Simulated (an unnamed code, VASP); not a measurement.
**Cross-check of LiC between VASP and the unnamed code**

Aim: how closely do two programs agree when they are given the same cell, functional and k mesh? The cell is taken from a series of runs on this material, whose earlier steps may have relaxed, scaled, displaced or heated it; both programs get it as it stands.

Main program and level: unnamed code; plane waves, with VASP 6.6.1 beside it; PBEsol.

### 1. The starting structure

Symmetry: Immm, No. 71, orthorhombic system. The conventional cell has a = 3.652 Å, b = 4.831 Å, c = 5.434 Å, α = 90.00°, β = 90.00°, γ = 90.00°. Nearest to Li lie 6 C at 2.21 to 2.40 Å. Nearest to C lie 1 C at 1.26 Å and 6 Li at 2.21 to 2.40 Å. Farther neighbours are not listed.

Coordinates:

```cif
data_structure
_symmetry_space_group_name_H-M 'Immm'
_symmetry_Int_Tables_number 71
_cell_length_a 3.6520
_cell_length_b 4.8312
_cell_length_c 5.4344
_cell_angle_alpha 90.000
_cell_angle_beta 90.000
_cell_angle_gamma 90.000
_cell_volume 95.88
loop_
_atom_site_label
_atom_site_type_symbol
_atom_site_symmetry_multiplicity
_atom_site_Wyckoff_symbol
_atom_site_fract_x
_atom_site_fract_y
_atom_site_fract_z
_atom_site_occupancy
Li1 Li 4 j 0.50000 0.00000 0.73828 1
C1 C 4 g 0.50000 0.63022 0.50000 1
```

### 2. VASP: zone-centre phonons, PBEsol

Second derivatives magnify differences that forces hide, and they need a tight electronic threshold.

Lines of VASP's logs that name or quote its potential files are left out.

File INCAR:

```
SYSTEM = LiC
PREC = Accurate
ENCUT = 750
EDIFF = 1E-08
NELM = 120
ISMEAR = 0
SIGMA = 0.01
LREAL = .FALSE.
ALGO = Normal
GGA = PS
NBANDS = 13
LORBIT = 11
LWAVE = .FALSE.
LCHARG = .FALSE.
ISIF = 2
IBRION = 8
LEPSILON = .TRUE.
LASPH = .TRUE.
GGA_COMPAT = .FALSE.
EFERMI = MIDGAP
KPAR = 2
```

File POSCAR:

```
LiC
1.0
   -1.8260000000      2.4156000000      2.7172000000
    1.8260000000     -2.4156000000      2.7172000000
    1.8260000000      2.4156000000     -2.7172000000
Li C
2 2
Direct
    0.7382793381      0.2382793381      0.5000000000
    0.2617206619      0.7617206619      0.5000000000
    0.1302225076      0.0000000000      0.1302225076
    0.8697774924      0.0000000000      0.8697774924
```

File KPOINTS:

```
Automatic mesh
0
Gamma
8 8 8
0 0 0
```

PAW data sets: Li_sv and C (PBE family, release 64).

The run is started by

```sh
$ mpirun -np 2 vasp_std
```

Numbers of over 12 decimals in the logs are rounded to 6 here.

What it wrote:

```text
[banner, memory and clock lines left out]
running    2 mpi-ranks, on    1 nodes
 distrk:  each k-point on    1 cores,    2 groups
 distr:  one band on    1 cores,    1 groups

 POSCAR found type information on POSCAR LiC
 POSCAR found :  2 types and       4 ions
|                                                                             |
|               ----> ADVICE to this user running VASP <----                  |
|                                                                             |
|     You enforced a specific xc type in the INCAR file but a different       |
|     [... a line on the potential file left out ...]
|     I HOPE YOU KNOW WHAT YOU ARE DOING!                                     |
|                                                                             |

 LDA part: xc-table for (Slater+PW92), standard interpolation
 POSCAR, INCAR and KPOINTS ok, starting setup
 FFT: planning ... GRIDC
 FFT: planning ... GRID_SOFT
 FFT: planning ... GRID
 WAVECAR not read
 entering main loop
       N       E                     dE             d eps       ncg     rms          rms(c)
DAV:   1     0.501446674025E+02    0.50145E+02   -0.75027E+03  2470   0.135E+03
DAV:   2    -0.171587264733E+02   -0.67303E+02   -0.63189E+02  3063   0.251E+02
DAV:   3    -0.251435269972E+02   -0.79848E+01   -0.79418E+01  4679   0.577E+01
DAV:   4    -0.253578509945E+02   -0.21432E+00   -0.21421E+00  3331   0.121E+01
DAV:   5    -0.253638289731E+02   -0.59780E-02   -0.59777E-02  3892   0.157E+00    0.781E+00
DAV:   6    -0.231633191631E+02    0.22005E+01   -0.29387E+00  2608   0.105E+01    0.355E+00
DAV:   7    -0.229555356604E+02    0.20778E+00   -0.99057E-01  3314   0.633E+00    0.164E+00
DAV:   8    -0.229642922219E+02   -0.87566E-02   -0.13318E-01  3113   0.244E+00    0.382E-01
DAV:   9    -0.229590079693E+02    0.52843E-02   -0.16990E-02  3096   0.805E-01    0.146E-01
DAV:  10    -0.229596407154E+02   -0.63275E-03   -0.15410E-03  3286   0.291E-01    0.322E-02
DAV:  11    -0.229596718443E+02   -0.31129E-04   -0.27214E-04  3314   0.116E-01    0.175E-02
DAV:  12    -0.229596732912E+02   -0.14468E-05   -0.17128E-05  3590   0.320E-02    0.718E-03
DAV:  13    -0.229596742110E+02   -0.91978E-06   -0.41422E-06  3067   0.139E-02    0.146E-03
DAV:  14    -0.229596742102E+02    0.78330E-09   -0.19427E-07  3256   0.385E-03    0.133E-03
DAV:  15    -0.229596741812E+02    0.28978E-07   -0.23063E-08  3247   0.132E-03    0.190E-04
DAV:  16    -0.229596741821E+02   -0.89551E-09   -0.41869E-09  2125   0.574E-04
   1 F= -.22959674E+02 E0= -.22959674E+02  d E =0.000000E+00
 Linear response reoptimize wavefunctions to high precision
DAV:   1    -0.229596741807E+02    0.13789E-08   -0.90672E-10  2494   0.286E-04
DAV:   2    -0.229596741807E+02   -0.31037E-10   -0.23524E-10  1960   0.135E-04
 Linear response G [H, r] |phi>, progress :
  Direction:   1
       N       E                     dE             d eps       ncg     rms
RMM:   1    -0.361494849933E+02   -0.36149E+02    0.60397E+02  3270   0.287E+02
RMM:   2    -0.472903768777E+02   -0.11141E+02   -0.14641E+01  5117   0.286E+01
RMM:   3    -0.476999947640E+02   -0.40962E+00   -0.29339E+00  5821   0.986E+00
RMM:   4    -0.478139804410E+02   -0.11399E+00   -0.42660E-01  6002   0.392E+00
RMM:   5    -0.478326472092E+02   -0.18667E-01   -0.66761E-02  6061   0.149E+00
RMM:   6    -0.478351907164E+02   -0.25435E-02   -0.14403E-02  6274   0.673E-01
RMM:   7    -0.478357496921E+02   -0.55898E-03   -0.20443E-03  6318   0.204E-01
RMM:   8    -0.478358449902E+02   -0.95298E-04   -0.48706E-04  6368   0.931E-02
RMM:   9    -0.478358735829E+02   -0.28593E-04   -0.53942E-04  6245   0.430E-02
RMM:  10    -0.478358803689E+02   -0.67860E-05   -0.39004E-04  6248   0.223E-02
RMM:  11    -0.478358823402E+02   -0.19712E-05   -0.59129E-04  6100   0.127E-02
RMM:  12    -0.478358830964E+02   -0.75627E-06   -0.37227E-04  5978   0.766E-03
RMM:  13    -0.478358833546E+02   -0.25817E-06   -0.18963E-04  5794   0.493E-03
RMM:  14    -0.478358833969E+02   -0.42256E-07   -0.13150E-04  5499   0.337E-03
RMM:  15    -0.478358834718E+02   -0.74898E-07   -0.72984E-05  5365   0.247E-03
RMM:  16    -0.478358834929E+02   -0.21095E-07   -0.38336E-05  5241   0.194E-03
RMM:  17    -0.478358835014E+02   -0.85581E-08   -0.35000E-05  5130   0.163E-03
RMM:  18    -0.478358835320E+02   -0.30591E-07   -0.11385E-05  4982   0.144E-03
RMM:  19    -0.478358835039E+02    0.28071E-07   -0.14135E-05  4837   0.133E-03
RMM:  20    -0.478358834763E+02    0.27667E-07    0.33757E-06  4690   0.126E-03
RMM:  21    -0.478358834808E+02   -0.45696E-08   -0.11069E-05  4539   0.123E-03
RMM:  22    -0.478358834629E+02    0.17942E-07    0.98071E-07  4367   0.120E-03
RMM:  23    -0.478358834783E+02   -0.15391E-07   -0.11232E-05  4277   0.119E-03
 Linear response G [H, r] |phi>, progress :
  Direction:   2
[...]
RMM:   8    -0.167388776365E+00   -0.17698E-03   -0.52335E-05  9240   0.252E-02    0.108E-03
RMM:   9    -0.167329663783E+00    0.59113E-04   -0.49334E-05  9707   0.151E-02    0.118E-04
RMM:  10    -0.167330131857E+00   -0.46807E-06   -0.41822E-05 10262   0.996E-03    0.146E-04
RMM:  11    -0.167330305432E+00   -0.17357E-06   -0.36966E-05 10447   0.829E-03    0.173E-04
RMM:  12    -0.167329786079E+00    0.51935E-06   -0.32113E-05 10163   0.732E-03    0.213E-04
[...]
RMM:  24    -0.167315960044E+00   -0.64681E-07   -0.13505E-06  5367   0.537E-04    0.160E-05
RMM:  25    -0.167316036954E+00   -0.76910E-07   -0.13521E-06  5193   0.488E-04    0.183E-05
RMM:  26    -0.167316104628E+00   -0.67674E-07   -0.10861E-06  5402   0.425E-04    0.203E-05
RMM:  27    -0.167316153348E+00   -0.48720E-07   -0.85401E-07  4963   0.375E-04    0.218E-05
RMM:  28    -0.167316171287E+00   -0.17939E-07   -0.62659E-07  4912   0.336E-04    0.225E-05
RMM:  29    -0.167316194720E+00   -0.23433E-07   -0.57727E-07  4812   0.314E-04    0.235E-05
 first order change of Fermi-energy   0.34171E+00
 force on displaced ion       1 direction 3 :  -0.000   0.000  -3.397
 Born effective charge ion    1 direction 3 :   0.000   0.000   0.955
 Linear response progress:
  Degree of freedom:   4/  6
       N       E                     dE             d eps       ncg     rms          rms(c)
RMM:   1    -0.114163648696E+00   -0.11416E+00    0.17963E-02  8799   0.166E+00
RMM:   2    -0.113821480717E+00    0.34217E-03   -0.20812E-03  7649   0.308E-01    0.204E-01
RMM:   3    -0.114039069069E+00   -0.21759E-03   -0.72027E-04  8065   0.150E-01    0.104E-01
RMM:   4    -0.114752095654E+00   -0.71303E-03   -0.39300E-04  8374   0.112E-01    0.235E-02
RMM:   5    -0.114693481108E+00    0.58615E-04   -0.51462E-05  9330   0.366E-02    0.249E-03
RMM:   6    -0.114691348662E+00    0.21324E-05   -0.10277E-05  9699   0.152E-02    0.823E-04
RMM:   7    -0.114686104515E+00    0.52441E-05   -0.22550E-06  9734   0.659E-03    0.324E-04
RMM:   8    -0.114688832323E+00   -0.27278E-05   -0.10570E-06  9808   0.327E-03    0.158E-04
RMM:   9    -0.114688384416E+00    0.44791E-06   -0.82574E-07 10077   0.150E-03    0.300E-05
RMM:  10    -0.114688315168E+00    0.69249E-07   -0.30601E-07 10249   0.761E-04    0.196E-05
RMM:  11    -0.114688229098E+00    0.86069E-07    0.12941E-07 10182   0.416E-04    0.156E-05
RMM:  12    -0.114688300735E+00   -0.71637E-07   -0.19600E-07 10169   0.232E-04    0.381E-06
RMM:  13    -0.114688293522E+00    0.72128E-08    0.56936E-08 10325   0.142E-04    0.260E-06
 first order change of Fermi-energy   0.23637E-03
 force on displaced ion       3 direction 1 :  -3.091  -0.002   0.000
 Born effective charge ion    3 direction 1 :  -0.966   0.001   0.000
 Linear response progress:
  Degree of freedom:   5/  6
       N       E                     dE             d eps       ncg     rms          rms(c)
RMM:   1    -0.140934716419E+00   -0.14093E+00    0.10916E-01  5805   0.203E+00
RMM:   2    -0.141265908918E+00   -0.33119E-03   -0.57604E-03  5055   0.489E-01    0.404E-01
RMM:   3    -0.138487678898E+00    0.27782E-02   -0.78062E-03  4761   0.434E-01    0.183E-01
RMM:   4    -0.138937068357E+00   -0.44939E-03   -0.10812E-03  5511   0.175E-01    0.903E-02
RMM:   5    -0.139298705907E+00   -0.36164E-03   -0.22342E-04  6028   0.739E-02    0.420E-02
RMM:   6    -0.139531588450E+00   -0.23288E-03   -0.54135E-05  5931   0.378E-02    0.450E-03
RMM:   7    -0.139538183381E+00   -0.65949E-05   -0.16282E-05  6262   0.186E-02    0.298E-03
RMM:   8    -0.139535074937E+00    0.31084E-05   -0.44291E-06  6258   0.945E-03    0.791E-04
RMM:   9    -0.139534738364E+00    0.33657E-06   -0.66562E-07  6513   0.462E-03    0.703E-04
RMM:  10    -0.139534588971E+00    0.14939E-06    0.27630E-07  6199   0.254E-03    0.193E-04
RMM:  11    -0.139534947691E+00   -0.35872E-06    0.53920E-07  6447   0.127E-03    0.781E-05
RMM:  12    -0.139534938397E+00    0.92936E-08    0.35132E-07  6650   0.654E-04    0.479E-05
RMM:  13    -0.139534881063E+00    0.57334E-07    0.26792E-07  6652   0.352E-04    0.141E-05
RMM:  14    -0.139534876907E+00    0.41555E-08    0.15946E-07  6546   0.198E-04    0.233E-05
RMM:  15    -0.139534875594E+00    0.13133E-08    0.13107E-07  6637   0.121E-04    0.710E-06
RMM:  16    -0.139534881199E+00   -0.56048E-08    0.51137E-09  6526   0.826E-05    0.741E-06
 first order change of Fermi-energy  -0.20371E+01
 force on displaced ion       3 direction 2 :  -0.000 -80.073   0.000
 Born effective charge ion    3 direction 2 :   0.000  -0.900   0.000
 Linear response progress:
  Degree of freedom:   6/  6
       N       E                     dE             d eps       ncg     rms          rms(c)
RMM:   1    -0.116063588514E+00   -0.11606E+00    0.13246E-02  8989   0.170E+00
RMM:   2    -0.115599406981E+00    0.46418E-03   -0.26557E-03  7743   0.335E-01    0.219E-01
RMM:   3    -0.115756760798E+00   -0.15735E-03   -0.10423E-03  8269   0.186E-01    0.109E-01
RMM:   4    -0.116472859341E+00   -0.71610E-03   -0.42624E-04  8587   0.134E-01    0.250E-02
RMM:   5    -0.116400381696E+00    0.72478E-04   -0.30220E-05  9748   0.497E-02    0.300E-03
RMM:   6    -0.116398215343E+00    0.21664E-05    0.26580E-05  9875   0.196E-02    0.141E-03
RMM:   7    -0.116392934374E+00    0.52810E-05    0.29896E-05  9962   0.848E-03    0.517E-04
RMM:   8    -0.116398815122E+00   -0.58807E-05    0.24137E-05 10097   0.413E-03    0.171E-04
RMM:   9    -0.116398098560E+00    0.71656E-06    0.20700E-05 10422   0.192E-03    0.549E-05
RMM:  10    -0.116398573532E+00   -0.47497E-06    0.14668E-05 10557   0.101E-03    0.299E-05
RMM:  11    -0.116398758590E+00   -0.18506E-06    0.11630E-05 10547   0.547E-04    0.202E-05
RMM:  12    -0.116399122681E+00   -0.36409E-06    0.85162E-06 10701   0.315E-04    0.103E-05
RMM:  13    -0.116399393877E+00   -0.27120E-06    0.62303E-06 10748   0.187E-04    0.858E-06
RMM:  14    -0.116399568577E+00   -0.17470E-06    0.43641E-06 10624   0.121E-04    0.288E-06
RMM:  15    -0.116399705313E+00   -0.13674E-06    0.30853E-06 10798   0.813E-05    0.188E-06
RMM:  16    -0.116399799568E+00   -0.94254E-07    0.21442E-06 10625   0.597E-05    0.658E-07
RMM:  17    -0.116399865365E+00   -0.65797E-07    0.15421E-06 10387   0.467E-05    0.515E-07
RMM:  18    -0.116399911727E+00   -0.46362E-07    0.10665E-06 10227   0.392E-05    0.112E-07
RMM:  19    -0.116399943599E+00   -0.31872E-07    0.74418E-07  9718   0.347E-05    0.166E-07
RMM:  20    -0.116399965485E+00   -0.21886E-07    0.54490E-07  9395   0.319E-05    0.175E-07
RMM:  21    -0.116399981608E+00   -0.16122E-07    0.35452E-07  9031   0.303E-05    0.196E-07
RMM:  22    -0.116399991990E+00   -0.10383E-07    0.27214E-07  8609   0.292E-05    0.211E-07
 first order change of Fermi-energy  -0.50287E-04
 force on displaced ion       3 direction 3 :   0.000   0.001  -2.422
 Born effective charge ion    3 direction 3 :   0.000  -0.000  -0.954
 Born effective charges drift removed
 Linear response finished
```

(Continued in part 2 of 2.)

[Lines on the potential files, build, host, timing and source positions are cut from VASP's logs without a mark.]

[Logs are printed without paths, hosts, clocks, repeated set-up lines and the standing remarks that a program may print on its own settings, such as how far it seeks lower states.]

[Hosts, paths, dates, database ids (printed as entryN), source tags and the programs' standing remarks are cut or masked in the printed files.]

[VASP runs that did not converge can be left out without a line of their own.]
